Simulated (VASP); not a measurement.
**A VASP 6.6.1 single-point calculation on LiHF2**

INCAR

```
EDIFF = 1E-7
ENCUT = 520
LREAL = .FALSE.
NELM = 72
AMIX = 2
LWAVE = .FALSE.
NSW = 0
LCHARG = .FALSE.
PREC = Accurate
GGA = PE
ISMEAR = -1
IMIX = 1
ISIF = 2
IBRION = -1
NBANDS = 17
LASPH = .TRUE.
SIGMA = 0.02
BMIX = 0.0001
```

KPOINTS

```
KPOINTS created by Atomic Simulation Environment
0
Gamma
10 10 6
0 0 0
```

POSCAR

```
Li H  F
 1.0000000000000000
     2.5291183803999999   -1.4676188751000001   -0.2554675952000000
     2.5291183803999999    1.4676188751000001   -0.2554675952000000
    -2.9271925867999999    0.0000000000000000    4.6574027821000001
 Li  H   F
   1   1   2
Cartesian
  0.0000000000000000  0.0000000000000000 -0.0000000000000000
 -1.4635962933999997  0.0000000000000000  2.3287013910500001
 -1.3460240313582310  0.0000000000000000  3.4544340807305018
  3.4770682053582318  0.0000000000000001  0.6920335109694988
```

The recommended PBE PAW datasets give the neutral cell 18 valence electrons.

Command

```
mpirun -np 1 vasp_std
```

Problem. Predict the outcome of this run.

Solution. VASP stopped with an error.

OSZICAR

```
N       E                     dE             d eps       ncg     rms          rms(c)
DAV:   1     0.804235535963E+02    0.80424E+02   -0.96152E+03  5904   0.106E+03
DAV:   2    -0.157128643408E+02   -0.96136E+02   -0.93608E+02  7644   0.251E+02
DAV:   3    -0.192628884731E+02   -0.35500E+01   -0.35330E+01  7266   0.436E+01
DAV:   4    -0.193447269609E+02   -0.81838E-01   -0.81791E-01  6826   0.717E+00
DAV:   5    -0.193468375795E+02   -0.21106E-02   -0.21105E-02  6890   0.948E-01    0.654E+00
DAV:   6    -0.365659399003E+02   -0.17219E+02   -0.75421E+01  5871   0.744E+01    0.296E+01
DAV:   7    -0.283200902765E+03   -0.24663E+03   -0.10064E+03  5867   0.326E+02    0.907E+01
DAV:   8    -0.197025665964E+04   -0.16871E+04   -0.12865E+04  7168   0.880E+02    0.213E+02
DAV:   9    -0.785865290002E+04   -0.58884E+04   -0.54208E+04 10590   0.646E+02    0.358E+02
DAV:  10    -0.169423009337E+05   -0.90836E+04   -0.82366E+04  9869   0.202E+03    0.506E+02
DAV:  11    -0.314395525579E+05   -0.14497E+05   -0.13346E+05 11684   0.110E+03    0.650E+02
```

Standard output (part)

```
POSCAR found type information on POSCAR LiH F
 POSCAR found :  3 types and       4 ions
 LDA part: xc-table for (Slater+PW92), standard interpolation
 POSCAR, INCAR and KPOINTS ok, starting setup
 WAVECAR not read
 entering main loop
|     EEEEEEE  RRRRRR   RRRRRR   OOOOOOO  RRRRRR      ###     ###     ###     |
|     E        R     R  R     R  O     O  R     R     ###     ###     ###     |
|     E        R     R  R     R  O     O  R     R     ###     ###     ###     |
|     EEEEE    RRRRRR   RRRRRR   O     O  RRRRRR       #       #       #      |
|     E        R    R   R    R   O     O  R    R      ###     ###     ###     |
|     EEEEEEE  R     R  R     R  OOOOOOO  R     R     ###     ###     ###     |
|     ERROR FEXCP: supplied Exchange-correletion table                        |
|      is too small, maximal index : 4790                                     |
|       ---->  I REFUSE TO CONTINUE WITH THIS SICK JOB ... BYE!!! <----       |
```

The fault: mixing far too strong.

Cost: the VASP run behind this (4 atoms in its input) lasted 56 s of wall time on one MPI rank of Intel Xeon Platinum 8488C. The host was shared with other jobs, which can slow a run.
